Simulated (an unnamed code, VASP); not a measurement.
**Cross-check of CO2 between VASP and the unnamed code**

One calculation is typed for both programs; each brings its own data sets. How far apart do they land? Of the first pair: The structure shown is the start of the unnamed-code relaxation below; VASP solves that cell, so the two are compared at the walk's first step.

Main program and level: unnamed code; plane waves, with VASP 6.6.1 beside it; LDA.

**1. The structure**

The structure is tetragonal, space group I-42d (No. 122). Conventional cell: a = 3.933 Å, b = 3.933 Å, c = 5.737 Å, α = 90.00°, β = 90.00°, γ = 90.00°. C has 4 O at 1.39 Å nearest. Nearest to O lie 2 C at 1.39 Å. Farther neighbours and most contacts between anions are not listed.

**2. The unnamed code: relaxation, LDA**

The unnamed code runs on its default PAW (the set named soft_2) files.

The two programs are compared at the cell with which this relaxation starts, whose forces are those of its first step.

Input file input.yaml:

```yaml
crystal:
  lattice:
    - [-1.966314216, 1.966314216, 2.8685328683]
    - [1.966314216, -1.966314216, 2.8685328683]
    - [1.966314216, 1.966314216, -2.8685328683]
  atoms:
    - { symbol: C, position: [0.75, 0.25, 0.5] }
    - { symbol: C, position: [0.0, 0.0, 0.0] }
    - { symbol: O, position: [0.7018880134, 0.125, 0.0768880134] }
    - { symbol: O, position: [0.0481119866, 0.625, 0.9231119866] }
    - { symbol: O, position: [0.375, 0.2981119866, 0.4231119866] }
    - { symbol: O, position: [0.875, 0.9518880134, 0.5768880134] }
kpoints:
  mp_grid: { grid: [4, 4, 4] }
hamiltonian:
  xc: lda
scf:
  occupations: { method: fixed }
output:
  forces: true
  stress: true
  eigenvalues: true
basis:
  ecutwfc: 260.0
relax:
  adjacent_minimum: "off"
  f_tol: 0.001
  max_steps: 60
  cell: { stress_tol: 0.01, fix: [volume] }
```

The run is started by

```bash
> dft run input.yaml --threads 8 --pin off --max-ram 14336MiB --backend cpu --events-out ev --progress --plain --runs-dir out
```

Numbers of over 12 decimals in the logs are rounded to 6 here.

The log of the run:

```text
Warning: basis.ecutwfc = 260 eV is below the records' recommended 420 eV, and the density's cutoff is lower with it unless basis.ecutrho_ratio is high enough to keep the records' density cutoff: compare with a run at a higher cutoff
Engine: dft, x86_64-unknown-linux-gnu
Pseudopotentials: kind: paw
Pseudopotential: C, paw, valence charge 4, recommended cutoff 420 eV (normal), C.paw
Pseudopotential: O, paw, valence charge 6, recommended cutoff 420 eV (normal), O.paw
Functional definition: SPW92
  exchange = slater_x
  correlation = pw_c
Crystal: 6 atoms, lattice volume = 44.363 Å³
Basis set: ecut = 260 eV, 411 PW (Γ)
Bands: 22, of which v1, the nominal top of the filled ones, is band 16 counted from 1 (15 counted from 0)
Symmetry: 8 space group operations
Space group: I-42d (ITA 122), of the structure as read, at distance tolerance 3.5e-5 Å
k-points: 13 of 64 (time reversal used)
Non-local potential: C, projectors of the file, l = 0: 2, l = 1: 2, l = 2: 1
Non-local potential: O, projectors of the file, l = 0: 2, l = 1: 2, l = 2: 1
PAW form: soft (Blöchl's): semilocal exchange-correlation on the pseudo side does not see the compensation charge
PAW frozen core: C, regenerated for the run's functional, and the local potential with it (the file was generated under x = pbe(κ = 0.804, μ = 0.219515), c = pbe(β = 0.066725))
PAW frozen core: O, regenerated for the run's functional, and the local potential with it (the file was generated under x = pbe(κ = 0.804, μ = 0.219515), c = pbe(β = 0.066725))
PAW one-centre angular grid: C, 110 points (default); XC on 64 Gauss nodes
PAW one-centre angular grid: O, 110 points (default); XC on 64 Gauss nodes
Initial density: superposition of atomic densities (neutral atoms: chi_scale 0, normalization atom), corrected by the library's trained network
Initial wavefunctions: pseudopotential atomic-orbital guess
Functional: x = slater, c = lda
SCF iter   1: F=—  HF=-2696.063635 eV  |F-HF|=—  |Δ(HF+E_count)|=         —  Δρ=6.42e-2  dr2=6.09e-1  ethr=1.77e-3  ⟨swp⟩=4.8  Hψ=1097  notcnv=0  defer=48
preconditioner: auto → none  [insulator: Δε(μ)=7.221 eV  Ē_g=19.143 eV  n_scr=14 (ndim 8)  ℏωp=31.5 eV  f_vac=0.021  ε∞_Penn≈3.7]
SCF iter   2: F=—  HF=-2695.807927 eV  |F-HF|=—  |Δ(HF+E_count)|=   2.56e-1  Δρ=2.12e-2  dr2=7.83e-2  ethr=1.77e-3  ⟨swp⟩=2.7  Hψ=616  notcnv=0  defer=44
SCF iter   3: F=—  HF=-2695.787809 eV  |F-HF|=—  |Δ(HF+E_count)|=   2.01e-2  Δρ=9.94e-3  dr2=7.95e-3  ethr=2.45e-4  ⟨swp⟩=2.0  Hψ=455  notcnv=0  defer=49
SCF iter   4: F=—  HF=-2695.785613 eV  |F-HF|=—  |Δ(HF+E_count)|=   2.20e-3  Δρ=2.27e-3  dr2=5.43e-4  ethr=2.48e-5  ⟨swp⟩=2.0  Hψ=446  notcnv=0  defer=51
SCF iter   5: F=—  HF=-2695.785601 eV  |F-HF|=—  |Δ(HF+E_count)|=   1.15e-5  Δρ=1.47e-4  dr2=2.74e-6  ethr=1.70e-6  ⟨swp⟩=2.8  Hψ=467  notcnv=0  defer=47
SCF iter   6: F=—  HF=-2695.785603 eV  |F-HF|=—  |Δ(HF+E_count)|=   2.21e-6  Δρ=2.19e-5  dr2=6.88e-8  ethr=3.13e-10  ⟨swp⟩=8.7  Hψ=1580  notcnv=0
SCF iter   7: F=-2695.785603 eV  HF=-2695.785603 eV  |F-HF|=2.91e-11  |Δ(HF+E_count)|=   3.36e-8  Δρ=1.41e-6  dr2=2.70e-10  ethr=2.15e-10  ⟨swp⟩=2.7  Hψ=838  notcnv=0
SCF 1 converged in 7 iterations: F = -2695.785603 eV  dr2 = 2.70e-10
  greatest PAW one-centre occupation: 0.875 electrons in one spin orbital (limit 2), on the O atom at site 5 (counted from 0), in its partial waves of l = 0
relax step   1: F+E_penalty+E_count = -2695.78560334 eV  Δ(F+E_penalty+E_count) = +0.000e0 eV  max|allowed force component| = 2.023e-1 eV/Å  Δτ_max = 0.0000 Å  P = +5.332 GPa  Ω = 44.363 Å³  fix = [volume]  reactions: volume +5.332 GPa  (7 SCF iters, dr2 threshold 1.00e-7 eV, accepted)
[...]
relax step  44: F+E_penalty+E_count = -2695.78943203 eV  Δ(F+E_penalty+E_count) = -1.867e-2 eV  max|allowed force component| = 4.702e-3 eV/Å  Δτ_max = 0.0000 Å  P = +3.702 GPa  Ω = 44.363 Å³  fix = [volume]  reactions: volume +3.702 GPa  stress off target by 7.91e-3 GPa on what of the cell is left free  SCF on the basis re-selected at this cell (its energy is not comparable with the rows above)  (6 SCF iters)
[...]
relax step  45: F+E_penalty+E_count = -2695.78943285 eV  Δ(F+E_penalty+E_count) = -8.199e-7 eV  max|allowed force component| = 3.559e-3 eV/Å  Δτ_max = 0.0000 Å  P = +3.711 GPa  Ω = 44.363 Å³  fix = [volume]  reactions: volume +3.711 GPa  (4 SCF iters, dr2 threshold 1.38e-9 eV, accepted)
[...]
relax step  46: F+E_penalty+E_count = -2695.78943394 eV  Δ(F+E_penalty+E_count) = -1.097e-6 eV  max|allowed force component| = 1.643e-4 eV/Å  Δτ_max = 0.0002 Å  P = +3.739 GPa  Ω = 44.363 Å³  fix = [volume]  reactions: volume +3.739 GPa  (5 SCF iters, dr2 threshold 7.92e-10 eV, accepted)
[...]
relax step  47: F+E_penalty+E_count = -2695.78943394 eV  Δ(F+E_penalty+E_count) = -2.137e-11 eV  max|allowed force component| = 1.639e-4 eV/Å  Δτ_max = 0.0000 Å  P = +3.739 GPa  Ω = 44.363 Å³  fix = [volume]  reactions: volume +3.739 GPa  stress off target by 8.58e-3 GPa on what of the cell is left free  SCF on the basis re-selected at this cell (its energy is not comparable with the rows above)  (3 SCF iters)
basis re-selected at this cell: Δ(F+E_penalty+E_count) = -2.137e-11 eV, ΔP = +0.000 GPa vs the last step (what re-selecting the basis moved, of the pressure what is left beyond the Pulay correction that the steps carried, after the strain that the cell walked since its last selection, with what the two solves' SCF thresholds leave and, on support functions, any second-order correction that the steps lacked; it is no  [...]
SCF converged after 3 iterations
Free energy (F): -2695.789434 eV
Harris-Foulkes:  -2695.789434 eV  (|F-HF|=4.55e-13)
Internal energy: -2695.789434 eV  (E = F + TS)
E sigma→0 (E₀):  -2695.789434 eV
Fermi energy:    5.521386 eV
--- Per-component energies (eV) ---
  E_band       = -102.299492
  E_kinetic    = 905.883205
  E_local      = -1659.360778  (includes V_loc(G=0)·N_el)
  E_nonlocal   = 225.767600
  E_hartree    = 538.173519
  E_xc         = -390.146127
  E_vxc        = -497.983876  (∫ρ·V_xc dr)
  E_paw        = -763.166334  (= ΣΔE_a)
  E_vpaw       = -153.011600  (= ΣTr[D̂ρ^β])
  E_aug_tail   = 0.058912  (compensation charges beyond the density's cutoff)
  E_ewald      = -1553.512781
  E_core_change = 0.513351  (= ΣΔE_core)
  E_smearing   = -0.000000  (= −TS)
  E_closure    = -0.000000  (closes the sum)
  Σ components = -2695.789434   (vs F -2695.789434, Δ=0.00e0)
--- Forces (eV/Å), atoms counted from 1 ---
  atom   1  C     -0.00000000    -0.00000000    -0.00000000
  atom   2  C     -0.00000000     0.00000000    -0.00000000
  atom   3  O      0.00000000    -0.00016391    -0.00000000
  atom   4  O     -0.00000000     0.00016391     0.00000000
  atom   5  O      0.00016391     0.00000000    -0.00000000
  atom   6  O     -0.00016391     0.00000000     0.00000000
  max |Σ_I F_I| component: 5.77e-17 eV/Å
--- Stress (GPa, compression-positive) ---
        3.743723       0.000000       0.000000
        0.000000       3.743723      -0.000000
        0.000000      -0.000000       3.730857
  P = ⅓ Tr σ = 3.7394 GPa (37.394 kbar)
--- Band table (eV; the first three rows and the last of 13) ---
  k-point 0: bands = [... 12 lower, 4.0999, 4.5836, 4.5836, 5.4342, 12.9342, 14.7571, 15.4082, 15.4082, ... 2 higher]
  k-point 1: bands = [... 12 lower, 4.2148, 4.2806, 4.5901, 4.7539, 13.5566, 15.0536, 15.6824, 15.7157, ... 2 higher]
  k-point 2: bands = [... 12 lower, 4.7736, 4.7736, 4.8600, 4.8600, 14.5968, 14.5968, 15.3058, 15.3058, ... 2 higher]
  k-point 12: bands = [... 12 lower, 2.6048, 2.6048, 5.5214, 5.5214, 14.5113, 14.5113, 16.1271, 16.1271, ... 2 higher]
--- Relaxed structure (27 steps of the walk, 27 accepted, 20 SCFs on fresh bases) ---
  F+E_penalty+E_count = -2695.78943394 eV   max|allowed force component| = 1.639e-4 eV/Å   (the final SCF, on the basis selected at the relaxed cell)
  cell:  # Å, volume = 44.3635 Å³
    - [-1.966082, 1.966082, 2.869210]
    - [1.966082, -1.966082, 2.869210]
    - [1.966082, 1.966082, -2.869210]
  atoms:
    - { symbol: C, position: [0.75, 0.250000, 0.500000] }
    - { symbol: C, position: [0, 0, 0] }
    - { symbol: O, position: [0.699630, 0.125000, 0.074630] }
    - { symbol: O, position: [0.050370, 0.625, 0.925370] }
    - { symbol: O, position: [0.375, 0.300370, 0.425370] }
    - { symbol: O, position: [0.875, 0.949630, 0.574630] }
```

Wall time 11 s (8 threads of Intel Xeon Platinum 8375C at 2.90GHz (Ice Lake), shared host); peak memory 0.41 GiB.

In the SCF lines HF is the Harris–Foulkes energy and dr2 the Hartree energy of the density residual, in eV; the loop may stop once dr2 is under the threshold and the program's other checks hold. Hψ counts applications of the Hamiltonian.

**3. VASP: single point, LDA, start cell, pair 1**

The same cell, functional (in two slightly different forms) and mesh now go to VASP, with its own data sets.

Lines of VASP's logs that name or quote its potential files are left out.

Input file INCAR:

```
SYSTEM = CO2
PREC = Accurate
ENCUT = 520
EDIFF = 1E-06
NELM = 120
ISMEAR = 0
SIGMA = 0.01
LREAL = .FALSE.
ALGO = Normal
GGA = PW92
NBANDS = 22
LORBIT = 11
LWAVE = .FALSE.
LCHARG = .FALSE.
ISIF = 2
LASPH = .TRUE.
GGA_COMPAT = .FALSE.
EFERMI = MIDGAP
KPAR = 2
```

Input file POSCAR:

```
CO2
1.0
   -1.9663140000      1.9663140000      2.8685330000
    1.9663140000     -1.9663140000      2.8685330000
    1.9663140000      1.9663140000     -2.8685330000
C O
2 4
Direct
    0.7499999128      0.2499999128      0.5000000000
    0.9999999128      0.9999999128      0.0000000000
    0.7018879378      0.1249999128      0.0768880250
    0.0481118878      0.6249999128      0.9231119750
    0.3749999128      0.2981118878      0.4231119750
    0.8749999128      0.9518879378      0.5768880250
```

Input file KPOINTS:

```
Automatic mesh
0
Gamma
4 4 4
0 0 0
```

PAW data sets: C and O (LDA family, release 64).

The run is started by

```bash
> mpirun -np 2 vasp_std
```

The log of the run:

```text
[banner, memory and clock lines left out]
running    2 mpi-ranks, on    1 nodes
 distrk:  each k-point on    1 cores,    2 groups
 distr:  one band on    1 cores,    1 groups

 POSCAR found type information on POSCAR C O
 POSCAR found :  2 types and       6 ions
|                                                                             |
|               ----> ADVICE to this user running VASP <----                  |
|                                                                             |
|     You enforced a specific xc type in the INCAR file but a different       |
|     [... a line on the potential file left out ...]
|     I HOPE YOU KNOW WHAT YOU ARE DOING!                                     |
|                                                                             |

 LDA part: xc-table for (Slater(with rela. corr.)+PW92), standard interpolation
 POSCAR, INCAR and KPOINTS ok, starting setup
 FFT: planning ... GRIDC
 FFT: planning ... GRID_SOFT
 FFT: planning ... GRID
 WAVECAR not read
 entering main loop
       N       E                     dE             d eps       ncg     rms          rms(c)
DAV:   1     0.159324973271E+03    0.15932E+03   -0.19028E+04   572   0.145E+03
DAV:   2    -0.450949765882E+02   -0.20442E+03   -0.19777E+03   766   0.322E+02
DAV:   3    -0.521877663679E+02   -0.70928E+01   -0.70685E+01   728   0.612E+01
DAV:   4    -0.522486954021E+02   -0.60929E-01   -0.60858E-01   704   0.650E+00
DAV:   5    -0.522496110936E+02   -0.91569E-03   -0.91549E-03   716   0.772E-01    0.128E+01
DAV:   6    -0.492717009181E+02    0.29779E+01   -0.86624E+00   698   0.227E+01    0.516E+00
DAV:   7    -0.491768603364E+02    0.94841E-01   -0.65993E-01   692   0.606E+00    0.281E+00
DAV:   8    -0.491256538108E+02    0.51207E-01   -0.89508E-02   662   0.263E+00    0.504E-01
DAV:   9    -0.491219158417E+02    0.37380E-02   -0.18154E-02   686   0.111E+00    0.195E-01
DAV:  10    -0.491216771490E+02    0.23869E-03   -0.19856E-03   704   0.359E-01    0.570E-02
DAV:  11    -0.491216365932E+02    0.40556E-04   -0.15567E-04   680   0.956E-02    0.188E-02
DAV:  12    -0.491216365400E+02    0.53209E-07   -0.12570E-05   704   0.285E-02    0.398E-03
DAV:  13    -0.491216364881E+02    0.51950E-07   -0.22838E-06   488   0.109E-02
   1 F= -.49121636E+02 E0= -.49121636E+02  d E =0.000000E+00
```

Parts of OUTCAR (step 3):

```text
ion  position               nearest neighbor table
   1  0.750  0.250  0.500-   3 1.39   4 1.39   5 1.39   6 1.39
   2  1.000  1.000  0.000-   3 1.39   4 1.39   5 1.39   6 1.39
   3  0.702  0.125  0.077-   1 1.39   2 1.39
   4  0.048  0.625  0.923-   1 1.39   2 1.39
   5  0.375  0.298  0.423-   1 1.39   2 1.39
   6  0.875  0.952  0.577-   1 1.39   2 1.39

  LATTYP: Found a body centered tetragonal cell.
 ALAT       =     3.9326280000
 C/A-ratio  =     1.4588377034

 Subroutine GETGRP returns: Found  8 space group operations
 (whereof  4 operations were pure point group operations)

The static configuration has the point symmetry S_4 .
 The point group associated with its full space group is D_2d.

 Found     13 irreducible k-points:

   k-points           NKPTS =     13   k-points in BZ     NKDIM =     13   number of bands    NBANDS=     22

   dimension x,y,z NGX =    30 NGY =   30 NGZ =   30
   dimension x,y,z NGXF=    60 NGYF=   60 NGZF=   60

   ENCUT  =  520.0 eV  38.22 Ry    6.18 a.u.   7.43  7.43  7.43*2*pi/ulx,y,z

   NELECT =      32.0000    total number of electrons

 k-points in reciprocal lattice and weights: Automatic mesh
   0.00000000  0.00000000  0.00000000       0.016
   0.25000000 -0.00000000  0.00000000       0.125
   0.50000000 -0.00000000  0.00000000       0.062
   0.25000000  0.25000000  0.00000000       0.125
   0.50000000  0.25000000  0.00000000       0.250
  -0.25000000  0.25000000  0.00000000       0.062
   0.50000000  0.50000000  0.00000000       0.031
   0.25000000  0.25000000  0.25000000       0.031
  -0.25000000  0.25000000  0.25000000       0.062
   0.50000000  0.50000000  0.25000000       0.062
  -0.25000000  0.50000000  0.25000000       0.125
  -0.25000000 -0.25000000  0.25000000       0.031
   0.50000000  0.50000000  0.50000000       0.016

 average (electrostatic) potential at core
       1 -58.9142       2 -58.9142       3 -73.1574       4 -73.1574       5 -73.1574
       6 -73.1574

 E-fermi :   6.2479

 k-point     1 :       0.0000    0.0000    0.0000
  band No.  band energies     occupation
    ...
     12       1.0481      2.00000
     13       1.0481      2.00000
     14       1.6481      2.00000
     15       1.6481      2.00000
     16       2.2885      2.00000
     17       9.9140      0.00000
     18      12.1713      0.00000
     19      12.2337      0.00000
     20      12.2337      0.00000
     21      14.4684      0.00000
    ...

 k-point     2 :       0.2500   -0.0000    0.0000
  band No.  band energies     occupation
    ...
     12       0.2667      2.00000
     13       0.8871      2.00000
     14       1.5406      2.00000
     15       1.6703      2.00000
     16       2.0943      2.00000
     17      10.5545      0.00000
     18      12.0681      0.00000
     19      12.2324      0.00000
     20      13.0932      0.00000
     21      14.1738      0.00000
    ...

 k-point     3 :       0.5000   -0.0000    0.0000
  band No.  band energies     occupation
    ...
     12       0.1193      2.00000
     13       0.8532      2.00000
     14       1.0723      2.00000
     15       2.0732      2.00000
     16       2.5817      2.00000
     17      11.0609      0.00000
     18      11.7867      0.00000
     19      12.6199      0.00000
     20      12.9829      0.00000
     21      14.5387      0.00000
    ...

  Total       -1.9085210     -1.9085210      0.5132333      0.0000000      0.0000000      0.0000000
  in kB      -68.9258191    -68.9258191     18.5353104      0.0000000      0.0000000      0.0000000
  external PRESSURE =     -39.7721093 kB  Pullay stress =       0.0000000 kB

  energy-cutoff  :      520.00
  volume of cell :       44.36
      direct lattice vectors                 reciprocal lattice vectors
    -1.966314000  1.966314000  2.868533000     0.000000000  0.254282887  0.174305124
     1.966314000 -1.966314000  2.868533000     0.254282887  0.000000000  0.174305124
     1.966314000  1.966314000 -2.868533000     0.254282887  0.254282887  0.000000000

 POSITION                                       TOTAL-FORCE (eV/Angst)
 -----------------------------------------------------------------------------------
     -0.00000      1.96631      1.43427         0.000000     -0.000000      0.000000
      0.00000      0.00000      5.73707         0.000000     -0.000000     -0.000000
     -0.98316      1.28553      2.15140         0.000000      0.616816      0.000000
      2.94947      0.68079     -0.71713         0.000000     -0.616816     -0.000000
      0.68079      0.98316      0.71713        -0.616816     -0.000000     -0.000000
      1.28553      0.98316      3.58567         0.616816     -0.000000      0.000000
 -----------------------------------------------------------------------------------
    total drift:                               -0.000024      0.000025      0.001302

  FREE ENERGIE OF THE ION-ELECTRON SYSTEM (eV)
  ---------------------------------------------------
  free  energy   TOTEN  =       -49.1216364881 eV

  energy  without entropy=      -49.1216364881  energy(sigma->0) =      -49.12163649

 total charge
# of ion       s       p       d       tot
------------------------------------------
    1        0.784   1.590   0.000   2.375
    2        0.784   1.590   0.000   2.375
    3        1.559   3.613   0.000   5.171
    4        1.559   3.613   0.000   5.171
    5        1.559   3.613   0.000   5.171
    6        1.559   3.613   0.000   5.171
--------------------------------------------------
tot          7.804  17.631   0.000  25.434

[... 3 further parts left out ...]
```

The run ends at a pressure of -3.98 GPa, with forces up to 0.62 eV/Å.

[end of part 1 of 2]

[Lines on the potential files, build, host, timing and source positions are cut from VASP's logs without a mark.]

[Logs are printed without paths, hosts, clocks, repeated set-up lines and the standing remarks that a program may print on its own settings, such as how far it seeks lower states.]

[Hosts, paths, dates, database ids (printed as entryN), source tags and the programs' standing remarks are cut or masked in the printed files.]

[VASP runs that did not converge can be left out without a line of their own.]
